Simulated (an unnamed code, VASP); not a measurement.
**Zn16Si25P6O81 (glassy 57SiO2-36ZnO-7P2O5 (mol %)) in two plane-wave programs**

Wanted: the spread between two codes on one cell, functional and k mesh. Of the first pair: The structure shown is the start of the unnamed-code relaxation below; VASP solves that cell, so the two are compared at the walk's first step.

Calculated with the unnamed code; plane waves, with VASP 6.6.1 beside it; revPBE.

### 1. The structure

The cell holds 128 atoms: 25 Si, 16 Zn, 6 P and 81 O. Its edges and angles: a = 12.271 Å, b = 11.980 Å, c = 11.960 Å, α = 90.0°, β = 89.6°, γ = 92.9°. As first built, before any earlier steps moved the atoms or strained the cell (in the runner's words): 128 atoms (25 Si, 16 Zn, 6 P, 81 O) placed at random at 2.93 g/cm^3, melted at 4000 K for 10 ps at fixed volume with the Morse and Coulomb pair potential with partial charges (Pedone, Malavasi, Menziani, Cormack and Segre, J. Phys. Chem. B 110, 11780 (2006)). Quenched from 4000 K to 300 K at 25 K/ps and fixed volume, held 10 ps at zero pressure.

### 2. The unnamed code: relaxation, revPBE

The unnamed code runs on its default PAW (the set named soft_2) files.

The two programs are compared at the cell with which this relaxation starts, whose forces are those of its first step.

File input.yaml:

```yaml
crystal:
  lattice:
    - [12.26659, -0.3077, 0.04367]
    - [-0.3077, 11.97624, -0.00435]
    - [0.04367, -0.00435, 11.9597]
  atoms:
    - { symbol: Si, position: [0.95073, 0.53271, 0.51836] }
    - { symbol: Si, position: [0.45007, 0.19539, 0.42457] }
    - { symbol: Si, position: [0.79658, 0.83307, 0.98097] }
    - { symbol: Si, position: [0.93365, 0.77863, 0.44229] }
    - { symbol: Si, position: [0.17629, 0.78166, 0.47942] }
    - { symbol: Si, position: [0.63981, 0.20329, 0.24314] }
    - { symbol: Si, position: [0.56251, 0.30906, 0.63606] }
    - { symbol: Si, position: [0.68531, 0.09426, 0.71979] }
    - { symbol: Si, position: [0.48031, 0.92437, 0.74802] }
    - { symbol: Si, position: [0.10198, 0.21659, 0.08435] }
    - { symbol: Si, position: [0.09487, 0.09248, 0.72986] }
    - { symbol: Si, position: [0.32117, 0.0934, 0.84048] }
    - { symbol: Si, position: [0.52547, 0.07742, 0.08071] }
    - { symbol: Si, position: [0.03669, 0.8799, 0.88236] }
    - { symbol: Si, position: [0.87989, 0.49312, 0.09665] }
    - { symbol: Si, position: [0.47867, 0.51532, 0.77679] }
    - { symbol: Si, position: [0.02942, 0.30176, 0.83849] }
    - { symbol: Si, position: [0.1426, 0.54972, 0.36759] }
    - { symbol: Si, position: [0.19937, 0.98057, 0.05028] }
    - { symbol: Si, position: [0.16734, 0.73652, 0.73958] }
    - { symbol: Si, position: [0.08442, 0.13032, 0.48289] }
    - { symbol: Si, position: [0.13466, 0.48059, 0.684] }
    - { symbol: Si, position: [0.86156, 0.23048, 0.14163] }
    - { symbol: Si, position: [0.90866, 0.80936, 0.19691] }
    - { symbol: Si, position: [0.73493, 0.08249, 0.95778] }
    - { symbol: Zn, position: [0.75963, 0.87294, 0.59654] }
    - { symbol: Zn, position: [0.26999, 0.9947, 0.3271] }
    - { symbol: Zn, position: [0.30246, 0.35402, 0.24699] }
    - { symbol: Zn, position: [0.68768, 0.56217, 0.26087] }
    - { symbol: Zn, position: [0.83253, 0.13599, 0.50789] }
[... 92 atom lines left out ...]
    - { symbol: O, position: [0.87842, 0.87935, 0.5025] }
    - { symbol: O, position: [0.60759, 0.12566, 0.97504] }
    - { symbol: O, position: [0.09164, 0.0572, 0.59914] }
    - { symbol: O, position: [0.57081, 0.76299, 0.04036] }
    - { symbol: O, position: [0.37722, 0.51691, 0.86188] }
    - { symbol: O, position: [0.83942, 0.51118, 0.96711] }
kpoints:
  mp_grid: { grid: [1, 1, 1] }
hamiltonian:
  xc: revpbe
scf:
  occupations: { method: fixed }
output:
  forces: true
  eigenvalues: true
  stress: true
relax:
  f_tol: 0.05
  max_steps: 70
```

The run is started by

```sh
$ dft run input.yaml --threads 4 --pin off --max-ram 8192MiB --backend cpu --events-out ev --progress --plain --runs-dir out
```

Numbers of over 12 decimals in the logs are rounded to 6 here.

Log:

```text
Warning: output.stress: scf.convergence.dr2_threshold = 1e-7 eV (the SCF's general default) is looser than the 1.08e-8 eV advised for a printed stress (1e-10 eV for each atom of the cell: 128, of which 108 are counted). What an SCF threshold leaves in a stress goes as its square root, and in the free energy as the threshold itself, and one threshold admits the most on a small cell: [figures from the program's tests c [...]
Engine: dft, x86_64-unknown-linux-gnu
Pseudopotentials: kind: paw
Pseudopotential: Si, paw, valence charge 4, recommended cutoff 420 eV (normal), Si.paw
Pseudopotential: Zn, paw, valence charge 12, recommended cutoff 420 eV (normal), Zn.paw
Pseudopotential: P, paw, valence charge 5, recommended cutoff 420 eV (normal), P.paw
Pseudopotential: O, paw, valence charge 6, recommended cutoff 420 eV (normal), O.paw
Functional definition: revPBE
  parameter kappa = 1.245
  parameter beta = 0.066725
  exchange = pbe_x(kappa = kappa, mu = beta*pi^2/3)
  correlation = pbe_c(beta = beta)
Crystal: 128 atoms, lattice volume = 1755.816 Å³
Basis set: ecut = 420 eV, 34307 PW (Γ), exchange–correlation on 180×162×160 points (8 copies of the dense FFT grid, shifted against one another)
Bands: 532, of which v1, the nominal top of the filled ones, is band 404 counted from 1 (403 counted from 0)
Symmetry: 1 space group operations
Space group: P1 (ITA 1), of the structure as read, at distance tolerance 1.2e-4 Å
k-points: 1
Non-local potential: Si, projectors of the file, l = 0: 2, l = 1: 2, l = 2: 2
Non-local potential: Zn, projectors of the file, l = 0: 2, l = 1: 2, l = 2: 3, l = 3: 1
Non-local potential: P, projectors of the file, l = 0: 2, l = 1: 2, l = 2: 2
Non-local potential: O, projectors of the file, l = 0: 2, l = 1: 2, l = 2: 1
PAW form: soft (Blöchl's): semilocal exchange-correlation on the pseudo side does not see the compensation charge
PAW frozen core: Si, regenerated for the run's functional, and the local potential with it (the file was generated under x = pbe(κ = 0.804, μ = 0.219515), c = pbe(β = 0.066725))
PAW frozen core: Zn, regenerated for the run's functional, and the local potential with it (the file was generated under x = pbe(κ = 0.804, μ = 0.219515), c = pbe(β = 0.066725))
PAW frozen core: P, regenerated for the run's functional, and the local potential with it (the file was generated under x = pbe(κ = 0.804, μ = 0.219515), c = pbe(β = 0.066725))
PAW frozen core: O, regenerated for the run's functional, and the local potential with it (the file was generated under x = pbe(κ = 0.804, μ = 0.219515), c = pbe(β = 0.066725))
PAW one-centre angular grid: Si, 110 points (default); XC on 64 Gauss nodes
PAW one-centre angular grid: Zn, 590 points (default); XC on 64 Gauss nodes
PAW one-centre angular grid: P, 110 points (default); XC on 64 Gauss nodes
PAW one-centre angular grid: O, 110 points (default); XC on 64 Gauss nodes
Initial density: superposition of atomic densities (neutral atoms: chi_scale 0, normalization atom), corrected by the library's trained network
Initial wavefunctions: pseudopotential atomic-orbital guess
Functional: x = revpbe(κ = 1.245, μ = 0.219515), c = pbe(β = 0.066725)
SCF iter   1: F=—  HF=-119819.760814 eV  |F-HF|=—  |Δ(HF+E_count)|=         —  Δρ=3.94e-3  dr2=2.60e-1  ethr=1.77e-3  ⟨swp⟩=5.0  Hψ=2080  notcnv=0  defer=125
preconditioner: auto → Resta (q_TF=auto, 2.397 Å⁻¹)  ε∞=3.7  [insulator: Δε(μ)=3.302 eV  Ē_g=15.399 eV  n_scr=420 (ndim 8)  ℏωp=25.2 eV  f_vac=0.181  ε∞_Penn≈3.7]
SCF iter   2: F=—  HF=-119819.723595 eV  |F-HF|=—  |Δ(HF+E_count)|=   3.72e-2  Δρ=1.76e-3  dr2=4.86e-2  ethr=3.22e-5  ⟨swp⟩=3.0  Hψ=949  notcnv=0  defer=126
SCF iter   3: F=—  HF=-119819.728558 eV  |F-HF|=—  |Δ(HF+E_count)|=   4.96e-3  Δρ=9.98e-4  dr2=1.79e-2  ethr=6.02e-6  ⟨swp⟩=3.0  Hψ=736  notcnv=0  defer=126
[...]
- { symbol: Si, position: [0.133455, 0.477318, 0.682041] }
    - { symbol: Si, position: [0.861349, 0.228770, 0.144828] }
    - { symbol: Si, position: [0.910674, 0.805775, 0.193949] }
    - { symbol: Si, position: [0.733776, 0.082607, 0.958887] }
    - { symbol: Zn, position: [0.758695, 0.874188, 0.595538] }
    - { symbol: Zn, position: [0.273630, 0.996809, 0.326529] }
    - { symbol: Zn, position: [0.303530, 0.355820, 0.246078] }
    - { symbol: Zn, position: [0.692833, 0.560896, 0.261580] }
    - { symbol: Zn, position: [0.832681, 0.132238, 0.503187] }
    - { symbol: Zn, position: [0.307561, 0.652078, 0.901742] }
    - { symbol: Zn, position: [0.348785, 0.253715, 0.023121] }
    - { symbol: Zn, position: [0.304877, 0.771102, 0.162083] }
    - { symbol: Zn, position: [0.541855, 0.706454, 0.599576] }
    - { symbol: Zn, position: [0.339261, 0.572682, 0.545002] }
    - { symbol: Zn, position: [0.626164, 0.624444, 0.985371] }
    - { symbol: Zn, position: [0.240596, 0.336367, 0.479218] }
    - { symbol: Zn, position: [0.558779, 0.283374, 0.883370] }
    - { symbol: Zn, position: [0.427315, 0.915006, 0.486420] }
    - { symbol: Zn, position: [0.725941, 0.647593, 0.764684] }
    - { symbol: Zn, position: [0.013453, 0.042767, 0.283602] }
    - { symbol: P, position: [0.809662, 0.430892, 0.863608] }
    - { symbol: P, position: [0.486586, 0.831095, 0.991808] }
    - { symbol: P, position: [0.535654, 0.403220, 0.122645] }
    - { symbol: P, position: [0.085899, 0.633675, 0.126618] }
    - { symbol: P, position: [0.489601, 0.718399, 0.344397] }
    - { symbol: P, position: [0.734072, 0.393024, 0.477003] }
    - { symbol: O, position: [0.612675, 0.508549, 0.106293] }
    - { symbol: O, position: [0.282484, 0.030649, 0.954627] }
    - { symbol: O, position: [0.021305, 0.521852, 0.093510] }
    - { symbol: O, position: [0.273138, 0.773277, 0.806441] }
    - { symbol: O, position: [0.766382, 0.111699, 0.828438] }
    - { symbol: O, position: [0.397732, 0.203063, 0.873339] }
    - { symbol: O, position: [0.776588, 0.205792, 0.251823] }
    - { symbol: O, position: [0.372356, 0.774593, 0.011158] }
    - { symbol: O, position: [0.421171, 0.147837, 0.117623] }
    - { symbol: O, position: [0.149890, 0.082595, 0.367305] }
    - { symbol: O, position: [0.512970, 0.843967, 0.370626] }
    - { symbol: O, position: [0.884264, 0.751302, 0.317622] }
    - { symbol: O, position: [0.802432, 0.506241, 0.762031] }
    - { symbol: O, position: [0.747987, 0.047848, 0.610570] }
    - { symbol: O, position: [0.237128, 0.452898, 0.598267] }
    - { symbol: O, position: [0.693572, 0.427854, 0.364075] }
    - { symbol: O, position: [0.955396, 0.932789, 0.195265] }
    - { symbol: O, position: [0.709968, 0.358078, 0.896905] }
    - { symbol: O, position: [0.864374, 0.358159, 0.110426] }
    - { symbol: O, position: [0.931901, 0.671244, 0.523675] }
    - { symbol: O, position: [0.163893, 0.789584, 0.615259] }
    - { symbol: O, position: [0.959318, 0.114555, 0.423585] }
    - { symbol: O, position: [0.453513, 0.659659, 0.461494] }
    - { symbol: O, position: [0.805598, 0.794334, 0.111444] }
[...]
- { symbol: O, position: [0.051765, 0.765755, 0.808534] }
    - { symbol: O, position: [0.065768, 0.816566, 0.417103] }
    - { symbol: O, position: [0.876543, 0.885829, 0.497857] }
    - { symbol: O, position: [0.606615, 0.128893, 0.977272] }
    - { symbol: O, position: [0.092527, 0.054004, 0.592886] }
    - { symbol: O, position: [0.573181, 0.764704, 0.045197] }
    - { symbol: O, position: [0.370620, 0.515312, 0.867724] }
    - { symbol: O, position: [0.845460, 0.512811, 0.964484] }
```

The job ended after 2.8 min (4 threads of Intel Xeon 6975P-C (Granite Rapids), shared host; peak memory 2.8 GiB).

In the SCF lines HF is the Harris–Foulkes energy and dr2 the Hartree energy of the density residual, in eV; the loop may stop once dr2 is under the threshold and the program's other checks hold. Hψ counts applications of the Hamiltonian.

### 3. VASP: single point, revPBE, start cell, pair 1

The same cell, functional and mesh now go to VASP, with its own data sets.

Lines of VASP's logs that name or quote its potential files are left out.

File INCAR:

```
SYSTEM = Zn16Si25P6O81
PREC = Accurate
ENCUT = 520
EDIFF = 1E-06
NELM = 120
ISMEAR = 0
SIGMA = 0.01
LREAL = Auto
ALGO = Normal
GGA = RE
NBANDS = 496
LORBIT = 11
LWAVE = .FALSE.
LCHARG = .FALSE.
ISIF = 2
LASPH = .TRUE.
GGA_COMPAT = .FALSE.
EFERMI = MIDGAP
NCORE = 4
```

File POSCAR:

```
Zn16Si25P6O81
1.0
   12.2665900000     -0.3077000000      0.0436700000
   -0.3077000000     11.9762400000     -0.0043500000
    0.0436700000     -0.0043500000     11.9597000000
Si Zn P O
25 16 6 81
Direct
    0.9507270553      0.5327125684      0.5183574044
    0.4500664424      0.1953895640      0.4245671332
    0.7965781272      0.8330723433      0.9809725409
    0.9336474943      0.7786339686      0.4422865684
    0.1762902419      0.7816585154      0.4794185155
    0.6398138354      0.2032882075      0.2431368373
    0.5625133324      0.3090579523      0.6360593865
    0.6853062697      0.0942616238      0.7197908571
    0.4803096848      0.9243673439      0.7480159096
    0.1019811984      0.2165910614      0.0843489931
    0.0948660831      0.0924802081      0.7298560572
    0.3211679376      0.0933998867      0.8404793503
    0.5254678276      0.0774230933      0.0807118582
    0.0366861162      0.8799027550      0.8823570403
    0.8798870137      0.4931231895      0.0966512889
    0.4786693693      0.5153174609      0.7767868876
    0.0294159362      0.3017557037      0.8384932769
    0.1425984028      0.5497198239      0.3675898232
    0.1993729463      0.9805720145      0.0502821034
    0.1673430662      0.7365173585      0.7395834326
    0.0844173179      0.1303226861      0.4828867279
    0.1346591521      0.4805940773      0.6839979280
    0.8615625468      0.2304829308      0.1416321617
    0.9086584110      0.8093567543      0.1969062426
    0.7349275949      0.0824886246      0.9577802568
    0.7596286034      0.8729394756      0.5965387347
    0.2699923556      0.9947028065      0.3271015486
    0.3024594617      0.3540210604      0.2469904418
    0.6876798118      0.5621659100      0.2608689553
    0.8325268250      0.1359924178      0.5078919304
[... 92 atom lines left out ...]
    0.8784210590      0.8793474446      0.5025012763
    0.6075922112      0.1256569305      0.9750422716
    0.0916420143      0.0571969592      0.5991410152
    0.5708113301      0.7629868984      0.0403598470
    0.3772209116      0.5169084847      0.8618841037
    0.8394228453      0.5111785790      0.9671117195
```

File KPOINTS:

```
Automatic mesh
0
Gamma
1 1 1
0 0 0
```

Potentials, in the order of the species: Si, Zn, P and O (PBE family, release 64).

The run is started by

```sh
$ mpirun -np 16 vasp_gam
```

Log:

```text
[banner, memory and clock lines left out]
running   16 mpi-ranks, on    1 nodes
[...]
|                                                                             |
|               ----> ADVICE to this user running VASP <----                  |
|                                                                             |
|     You enforced a specific xc type in the INCAR file but a different       |
|     [... a line on the potential file left out ...]
|     I HOPE YOU KNOW WHAT YOU ARE DOING!                                     |
|                                                                             |

 LDA part: xc-table for (Slater+PW92), standard interpolation
 POSCAR, INCAR and KPOINTS ok, starting setup
[...]
entering main loop
       N       E                     dE             d eps       ncg     rms          rms(c)
DAV:   1     0.135582459348E+05    0.13558E+05   -0.39884E+05   992   0.191E+03
DAV:   2     0.140349545263E+04   -0.12155E+05   -0.11608E+05  1112   0.545E+02
DAV:   3    -0.807705459025E+03   -0.22112E+04   -0.21552E+04  1056   0.244E+02
DAV:   4    -0.970063209375E+03   -0.16236E+03   -0.16063E+03  1176   0.735E+01
[...]
DAV:  20    -0.840823188917E+03   -0.48543E-05   -0.78983E-05  1200   0.284E-02    0.110E-02
DAV:  21    -0.840823187839E+03    0.10779E-05   -0.67297E-06  1048   0.206E-02    0.591E-03
DAV:  22    -0.840823188321E+03   -0.48266E-06   -0.73603E-06  1056   0.954E-03
   1 F= -.84082319E+03 E0= -.84082319E+03  d E =0.000000E+00
```

OUTCAR, selected parts (step 3):

```text
  Total       51.4045096     51.2947310     50.2324517      0.1555117      0.2364749     -1.0857506
  in kB       46.9064795     46.8063069     45.8369798      0.1419040      0.2157827     -0.9907445
  external PRESSURE =      46.5165887 kB  Pullay stress =       0.0000000 kB

 POSITION                                       TOTAL-FORCE (eV/Angst)
 -----------------------------------------------------------------------------------
     11.52090      6.08510      6.23860        -0.159343     -0.041959      0.069467
      5.47920      2.19970      5.09650         0.079098     -0.007820      0.057612
[...]
5.44880      6.79370      7.90730        -0.043693      0.060494     -0.166785
      7.79190      4.60230      6.85400         0.006930      0.284601      0.022084
      6.12690      4.38860      8.84660        -0.173063      0.080020      0.176121
     12.10730      2.19000      2.06510         0.090803     -0.040746      0.301212
      5.90030      9.95860     10.29700         0.083095     -0.134132     -0.075030
      5.71420     11.20270      0.56840        -0.063570      0.037567      0.048870
      1.37500      4.63310      9.39080         0.268014     -0.010299      0.157439
      1.27760      7.39020      3.05420         0.003124      0.117126      0.008513
      0.33580     11.82340      9.61080        -0.089628      0.001980      0.017784
      7.43000      3.52920      1.97580         0.107973      0.036487     -0.089080
      7.69110      2.38390      8.44080         0.079279      0.026438      0.071440
[...]
-----------------------------------------------------------------------------------
    total drift:                                0.035031      0.013866     -0.023593

  FREE ENERGIE OF THE ION-ELECTRON SYSTEM (eV)
  ---------------------------------------------------
  free  energy   TOTEN  =      -840.8231883214 eV

  energy  without entropy=     -840.8231883214  energy(sigma->0) =     -840.82318832

[... 3 further parts left out ...]
[key lines of the parts left out:]
E-fermi :   2.7625
```

The run ends at a pressure of 4.65 GPa, with forces up to 0.68 eV/Å.

### 4. Differences

Known differences besides the potentials themselves: fixed occupations in the unnamed code, narrow Gaussian smearing in VASP; the cutoff is 420 eV in the unnamed code and 520 eV in VASP (PREC = Accurate, projectors in real space); the unnamed code makes its cores anew for this functional, VASP keeps those of its PBE data sets. Total energies have different zeros and are not compared.

Forces on 10 of the 128 atoms, those with the largest forces and the largest differences (eV/Å; atoms numbered as in POSCAR):

| atom | unnamed code x, y, z | VASP x, y, z |
| --- | --- | --- |
| O51 | 0.443, 0.392, 0.135 | 0.456, 0.495, 0.096 |
| O58 | 0.242, 0.584, 0.004 | 0.254, 0.447, -0.064 |
| O60 | 0.015, 0.333, -0.618 | 0.045, 0.217, -0.521 |
| O63 | -0.279, 0.201, -0.644 | -0.221, 0.132, -0.495 |
| O65 | -0.526, -0.401, 0.165 | -0.386, -0.301, 0.130 |
| O91 | 0.473, -0.192, -0.171 | 0.278, -0.087, -0.100 |
| O94 | -0.396, 0.194, 0.452 | -0.230, 0.181, 0.337 |
| O97 | 0.152, -0.597, -0.024 | 0.068, -0.368, -0.025 |
| O104 | 0.624, 0.078, -0.488 | 0.517, 0.047, -0.437 |
| O126 | 0.487, -0.318, 0.407 | 0.359, -0.183, 0.353 |

The forces differ by 49 meV/Å r.m.s., which is 28.7 % of the r.m.s. force of 0.172 eV/Å (both taken over all components).

### 5. The unnamed code: relaxation, revPBE

This run makes the geometry at which the two programs are then compared.

The structure compared here is the end of the unnamed-code relaxation.

This is the run of step 2 again, met here at its other cell.

(Part 1 of 2 ends here.)

[Lines on the potential files, build, host, timing and source positions are cut from VASP's logs without a mark.]

[Logs are printed without paths, hosts, clocks, repeated set-up lines and the standing remarks that a program may print on its own settings, such as how far it seeks lower states.]

[Hosts, paths, dates, database ids (printed as entryN), source tags and the programs' standing remarks are cut or masked in the printed files.]

[VASP runs that did not converge can be left out without a line of their own.]
